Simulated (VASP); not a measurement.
# Li2Se: Li into a neighbouring Li vacancy, part 2 of 2

How hard is this move in Li2Se: Li into a neighbouring Li vacancy? Both ends are relaxed first, then a band of images between them. The start is a cell from a database of measured crystal structures.

VASP 6.6.1; PBEsol; plane waves and PAW (Se, Li).

So far. Step 3 (Relax the start): The run ended after 9 ionic steps, 0.312 eV below its first step, once the forces on the free atoms met EDIFFG = -0.05. Step 4 (Relax the end): The run ended after 10 ionic steps, 0.333 eV below its first step, once the forces on the free atoms met EDIFFG = -0.05.

**5. Nudged elastic band**

Images on a straight line between the ends relax across the path, while springs keep them spaced along it.

This cell carries charge -1, set by NELECT and balanced by a uniform background.

INCAR reads:

```
SYSTEM = Li23Se12
PREC = Normal
ENCUT = 280
EDIFF = 1E-05
NELM = 120
ISMEAR = 0
SIGMA = 0.05
LREAL = Auto
ALGO = Fast
GGA = PS
NELECT = 96
NBANDS = 72
LWAVE = .FALSE.
LCHARG = .FALSE.
NCORE = 2
IMAGES = 3
SPRING = -5
IBRION = 1
POTIM = 0.3
NSW = 50
EDIFFG = -0.05
ISYM = 0
ISIF = 0
```

POSCAR reads:

```
Li23Se12
1.0
    0.0000000000      5.9681962232      5.9681962232
    5.9681962232      0.0000000000      5.9681962232
    8.9522943348      8.9522943348      0.0000000000
Se Li
12 23
Direct
    0.9992653967      0.9988993067      0.0013782489
    0.0005924646      0.0001485277      0.3326327747
    0.0000618047      0.9997998041      0.6666240716
    0.9988037963      0.4992110053      0.0015912001
    0.9897918015      0.5020139097      0.3370007958
    0.0020483417      0.5001385021      0.6644131752
    0.4994238305      0.9985639787      0.0013755085
    0.5025030827      0.9898755637      0.3367478642
    0.5002178873      0.0027005304      0.6640404573
    0.5051451270      0.5050218243      0.9901021818
    0.5023571472      0.5028332357      0.3363605184
    0.4977101979      0.4981642547      0.6691402795
    0.3775868224      0.3782991814      0.5799373570
    0.3757195413      0.3752163317      0.9175066130
    0.3781761544      0.8707409952      0.2541479417
    0.3778738386      0.8737126130      0.5805609496
    0.3763793719      0.8735191450      0.9158006766
    0.8703425742      0.3780060650      0.2541741391
    0.8734115616      0.3772845064      0.5807526639
    0.8734849590      0.3763228313      0.9158219470
    0.8704260312      0.8704470832      0.2542038164
    0.8773281889      0.8776080292      0.5784630484
    0.8727418626      0.8725659737      0.9211794975
    0.1237466953      0.1234374944      0.0854137899
    0.1379731821      0.1381877549      0.4066190517
    0.1246158037      0.1248951045      0.7502262178
    0.1368822815      0.6108346344      0.0933919894
    0.1389589716      0.6129673826      0.4061582626
    0.1236447472      0.6237145700      0.7514030580
    0.6114354780      0.1371241113      0.0932018538
    0.6131480432      0.1387787542      0.4061777836
    0.6237683503      0.1241990863      0.7512163700
    0.6100631268      0.6103135465      0.0937362603
    0.6245616398      0.6248552326      0.4165123885
    0.6255855267      0.6258984959      0.7479190801
```

KPOINTS reads:

```
Automatic mesh
0
Gamma
2 2 1
0 0 0
```

00/POSCAR reads:

```
Li23Se12
1.0
    0.0000000000      5.9681962232      5.9681962232
    5.9681962232      0.0000000000      5.9681962232
    8.9522943348      8.9522943348      0.0000000000
Se Li
12 23
Direct
    0.9992653967      0.9988993067      0.0013782489
    0.0005924646      0.0001485277      0.3326327747
    0.0000618047      0.9997998041      0.6666240716
    0.9988037963      0.4992110053      0.0015912001
    0.9897918015      0.5020139097      0.3370007958
    0.0020483417      0.5001385021      0.6644131752
    0.4994238305      0.9985639787      0.0013755085
    0.5025030827      0.9898755637      0.3367478642
    0.5002178873      0.0027005304      0.6640404573
    0.5051451270      0.5050218243      0.9901021818
    0.5023571472      0.5028332357      0.3363605184
    0.4977101979      0.4981642547      0.6691402795
    0.3775868224      0.3782991814      0.5799373570
    0.3757195413      0.3752163317      0.9175066130
    0.3781761544      0.8707409952      0.2541479417
    0.3778738386      0.8737126130      0.5805609496
    0.3763793719      0.8735191450      0.9158006766
    0.8703425742      0.3780060650      0.2541741391
    0.8734115616      0.3772845064      0.5807526639
    0.8734849590      0.3763228313      0.9158219470
    0.8704260312      0.8704470832      0.2542038164
    0.8773281889      0.8776080292      0.5784630484
    0.8727418626      0.8725659737      0.9211794975
    0.1237466953      0.1234374944      0.0854137899
    0.1379731821      0.1381877549      0.4066190517
    0.1246158037      0.1248951045      0.7502262178
    0.1368822815      0.6108346344      0.0933919894
    0.1389589716      0.6129673826      0.4061582626
    0.1236447472      0.6237145700      0.7514030580
    0.6114354780      0.1371241113      0.0932018538
    0.6131480432      0.1387787542      0.4061777836
    0.6237683503      0.1241990863      0.7512163700
    0.6100631268      0.6103135465      0.0937362603
    0.6245616398      0.6248552326      0.4165123885
    0.6255855267      0.6258984959      0.7479190801
```

01/POSCAR reads:

```
Li23Se12
1.0
    0.0000000000      5.9681962232      5.9681962232
    5.9681962232      0.0000000000      5.9681962232
    8.9522943348      8.9522943348      0.0000000000
Se Li
12 23
Direct
    0.9996936640      0.9996298342      0.0005764701
   -0.0004323310     -0.0009098897      0.3322652809
   -0.0015274385      0.9986617696      0.6691860360
    0.9987763620      0.4987029868      0.0019517449
    0.9916196185      0.5037347354      0.3353725032
    0.0012056647      0.5004357504      0.6648058754
    0.4986975008      0.9988601227      0.0017738444
    0.5043668770      0.9916156044      0.3350830994
    0.5001574279      0.0022248422      0.6644513920
    0.5035173829      0.5037708139      0.9927366054
    0.5015118312      0.5018572684      0.3359091494
    0.4980729120      0.4989291950      0.6682731147
    0.3769101604      0.3778554598      0.5804389149
    0.3752295303      0.3753638578      0.9173485019
    0.3737968130      0.8744860085      0.2559149852
    0.3737473917      0.8776556105      0.5787411956
    0.3759774937      0.8742711380      0.9158246288
    0.8743728886      0.3734050554      0.2559255292
    0.8767953292      0.3736876701      0.5791672718
    0.8736446797      0.3762443491      0.9159863294
    0.8715667414      0.8712129552      0.2533087512
    0.8800886728      0.8805825789      0.5772344626
    0.8728217488      0.8729459392      0.9206793990
    0.1230730857      0.1228792965      0.0859932100
    0.1936927316      0.1938861489      0.3701516226
    0.1242025771      0.1248134964      0.7501058654
    0.1329954954      0.6146740183      0.0916707594
    0.1345008518      0.6168120479      0.4079319357
    0.1232488057      0.6244273738      0.7514655384
    0.6150415407      0.1333257374      0.0914727155
    0.6171045887      0.1343800488      0.4079272619
    0.6241545006      0.1242243751      0.7511788692
    0.6128250935      0.6133825410      0.0925255444
    0.6256631996      0.6258092438      0.4156347294
    0.6255800196      0.6262806677      0.7474904276
```

02/POSCAR reads:

```
Li23Se12
1.0
    0.0000000000      5.9681962232      5.9681962232
    5.9681962232      0.0000000000      5.9681962232
    8.9522943348      8.9522943348      0.0000000000
Se Li
12 23
Direct
    1.0001219314      1.0003603618     -0.0002253087
   -0.0014571265     -0.0019683071      0.3318977872
   -0.0031166818      0.9975237352      0.6717480003
    0.9987489278      0.4981949684      0.0023122897
    0.9934474356      0.5054555611      0.3337442106
    0.0003629878      0.5007329986      0.6651985756
    0.4979711711      0.9991562668      0.0021721804
    0.5062306712      0.9933556450      0.3334183345
    0.5000969685      0.0017491540      0.6648623266
    0.5018896388      0.5025198035      0.9953710289
    0.5006665152      0.5008813010      0.3354577804
    0.4984356260      0.4996941354      0.6674059498
    0.3762334983      0.3774117381      0.5809404728
    0.3747395194      0.3755113838      0.9171903908
    0.3694174715      0.8782310218      0.2576820287
    0.3696209448      0.8815986080      0.5769214416
    0.3755756155      0.8750231310      0.9158485809
    0.8784032030      0.3688040459      0.2576769192
    0.8801790968      0.3700908338      0.5775818797
    0.8738044004      0.3761658669      0.9161507119
    0.8727074516      0.8719788271      0.2524136861
    0.8828491568      0.8835571286      0.5760058768
    0.8729016350      0.8733259046      0.9201793004
    0.1223994761      0.1223210986      0.0865726300
    0.2494122811      0.2495845428      0.3336841935
    0.1237893506      0.1247318882      0.7499855129
    0.1291087094      0.6185134023      0.0899495295
    0.1300427320      0.6206567132      0.4097056088
    0.1228528642      0.6251401775      0.7515280187
    0.6186476035      0.1295273635      0.0897435772
    0.6210611342      0.1299813434      0.4096767402
    0.6245406509      0.1242496638      0.7511413684
    0.6155870602      0.6164515356      0.0913148284
    0.6267647594      0.6267632550      0.4147570704
    0.6255745125      0.6266628396      0.7470617750
```

03/POSCAR reads:

```
Li23Se12
1.0
    0.0000000000      5.9681962232      5.9681962232
    5.9681962232      0.0000000000      5.9681962232
    8.9522943348      8.9522943348      0.0000000000
Se Li
12 23
Direct
    1.0005501988      1.0010908893     -0.0010270874
   -0.0024819221     -0.0030267246      0.3315302934
   -0.0047059250      0.9963857007      0.6743099646
    0.9987214936      0.4976869499      0.0026728345
    0.9952752526      0.5071763868      0.3321159181
   -0.0004796892      0.5010302468      0.6655912757
    0.4972448414      0.9994524108      0.0025705163
    0.5080944655      0.9950956857      0.3317535697
    0.5000365090      0.0012734658      0.6652732613
    0.5002618947      0.5012687931      0.9980054524
    0.4998211992      0.4999053336      0.3350064115
    0.4987983401      0.5004590757      0.6665387850
    0.3755568363      0.3769680164      0.5814420306
    0.3742495084      0.3756589098      0.9170322796
    0.3650381300      0.8819760351      0.2594490722
    0.3654944980      0.8855416055      0.5751016876
    0.3751737373      0.8757751240      0.9158725330
    0.8824335173      0.3642030363      0.2594283092
    0.8835628645      0.3664939975      0.5759964876
    0.8739641211      0.3760873847      0.9163150944
    0.8738481619      0.8727446990      0.2515186210
    0.8856096408      0.8865316782      0.5747772911
    0.8729815213      0.8737058700      0.9196792019
    0.1217258665      0.1217629007      0.0871520501
    0.3051318306      0.3052829368      0.2972167644
    0.1233761240      0.1246502800      0.7498651605
    0.1252219234      0.6223527862      0.0882282996
    0.1255846121      0.6245013784      0.4114792820
    0.1224569228      0.6258529812      0.7515904990
    0.6222536662      0.1257289896      0.0880144390
    0.6250176797      0.1255826379      0.4114262185
    0.6249268012      0.1242749526      0.7511038677
    0.6183490270      0.6195205302      0.0901041124
    0.6278663193      0.6277172662      0.4138794113
    0.6255690054      0.6270450114      0.7466331225
```

04/POSCAR reads:

```
Li23Se12
1.0
    0.0000000000      5.9681962232      5.9681962232
    5.9681962232      0.0000000000      5.9681962232
    8.9522943348      8.9522943348      0.0000000000
Se Li
12 23
Direct
    1.0009784661      1.0018214168     -0.0018288662
   -0.0035067177     -0.0040851420      0.3311627996
   -0.0062951683      0.9952476662      0.6768719290
    0.9986940593      0.4971789314      0.0030333793
    0.9971030696      0.5088972125      0.3304876255
   -0.0013223661      0.5013274951      0.6659839759
    0.4965185117      0.9997485548      0.0029688523
    0.5099582598      0.9968357264      0.3300888048
    0.4999760496      0.0007977776      0.6656841960
    0.4986341506      0.5000177827      1.0006398760
    0.4989758832      0.4989293663      0.3345550425
    0.4991610542      0.5012240160      0.6656716201
    0.3748801742      0.3765242948      0.5819435885
    0.3737594974      0.3758064359      0.9168741685
    0.3606587886      0.8857210484      0.2612161157
    0.3613680511      0.8894846030      0.5732819336
    0.3747718591      0.8765271170      0.9158964852
    0.8864638317      0.3596020267      0.2611796993
    0.8869466321      0.3628971612      0.5744110955
    0.8741238418      0.3760089025      0.9164794768
    0.8749888721      0.8735105710      0.2506235558
    0.8883701247      0.8895062279      0.5735487053
    0.8730614075      0.8740858355      0.9191791034
    0.1210522569      0.1212047028      0.0877314702
    0.3608513801      0.3609813308      0.2607493353
    0.1229628974      0.1245686719      0.7497448081
    0.1213351373      0.6261921702      0.0865070696
    0.1211264923      0.6283460437      0.4132529551
    0.1220609813      0.6265657850      0.7516529794
    0.6258597290      0.1219306157      0.0862853007
    0.6289742252      0.1211839325      0.4131756968
    0.6253129515      0.1243002414      0.7510663669
    0.6211109937      0.6225895247      0.0888933965
    0.6289678791      0.6286712774      0.4130017522
    0.6255634983      0.6274271832      0.7462044700
```

PAW data sets: Se and Li (PBE family, release 64).

The run is started by

```bash
> mpirun -np 6 vasp_std
```

The job ended after 2.2 min (6 MPI ranks of AMD EPYC 7R43, shared host; peak memory 0.99 GiB; 13 min of CPU time).

Images along the path:

```csv
image,path (A),energy (eV),"Li25: x, y, z (Å)"
0,0.000,0.0000,"4.465, 4.464, 1.648"
1,0.715,0.1698,"4.461, 4.461, 2.292"
2,1.427,0.3423,"4.476, 4.476, 2.979"
3,2.140,0.1705,"4.492, 4.492, 3.666"
4,2.855,0.0005,"4.489, 4.488, 4.308"
```

This step gave:

```yaml
electronic_cycles: 68
path_length: 2.855 Å
barrier: 0.3423 eV
barrier_in_the_reverse_direction: 0.3418 eV
barrier_from_a_spline_through_the_images: 0.3423 eV
reaction_energy: 4.69e-4 eV
```

What the program prints for this run, and its count of cycles, belong to image 1; the force that counts for the threshold is the band's, across the path.

**6. Results**

* hop: Li into a neighbouring Li vacancy
* barrier: 0.342 eV
* barrier in the reverse direction: 0.342 eV
* barrier from a spline through the images: 0.342 eV
* reaction energy: 4.7e-4 eV
* path length: 2.86 Å

What this shows: The barrier is 0.34 eV forwards and 0.34 eV backwards. With an attempt frequency of 10¹³ per second, taken as a typical value, this barrier gives about 10^7 hops a second at 300 K. Both ends are alike and an image sits at the midpoint, which is the saddle if the path is symmetric. The band met its force threshold after 11 steps. Cell and mesh are small and were not tested. The band started on a straight line, so other routes may lie lower.

[Lines on the potential files, build, host, timing and source positions are cut from VASP's logs without a mark.]

[Logs are printed without paths, hosts, clocks, repeated set-up lines and the standing remarks that a program may print on its own settings, such as how far it seeks lower states.]

[Hosts, paths, dates, database ids (printed as entryN), source tags and the programs' standing remarks are cut or masked in the printed files.]

[Runs that stopped without an error message from VASP are left out.]
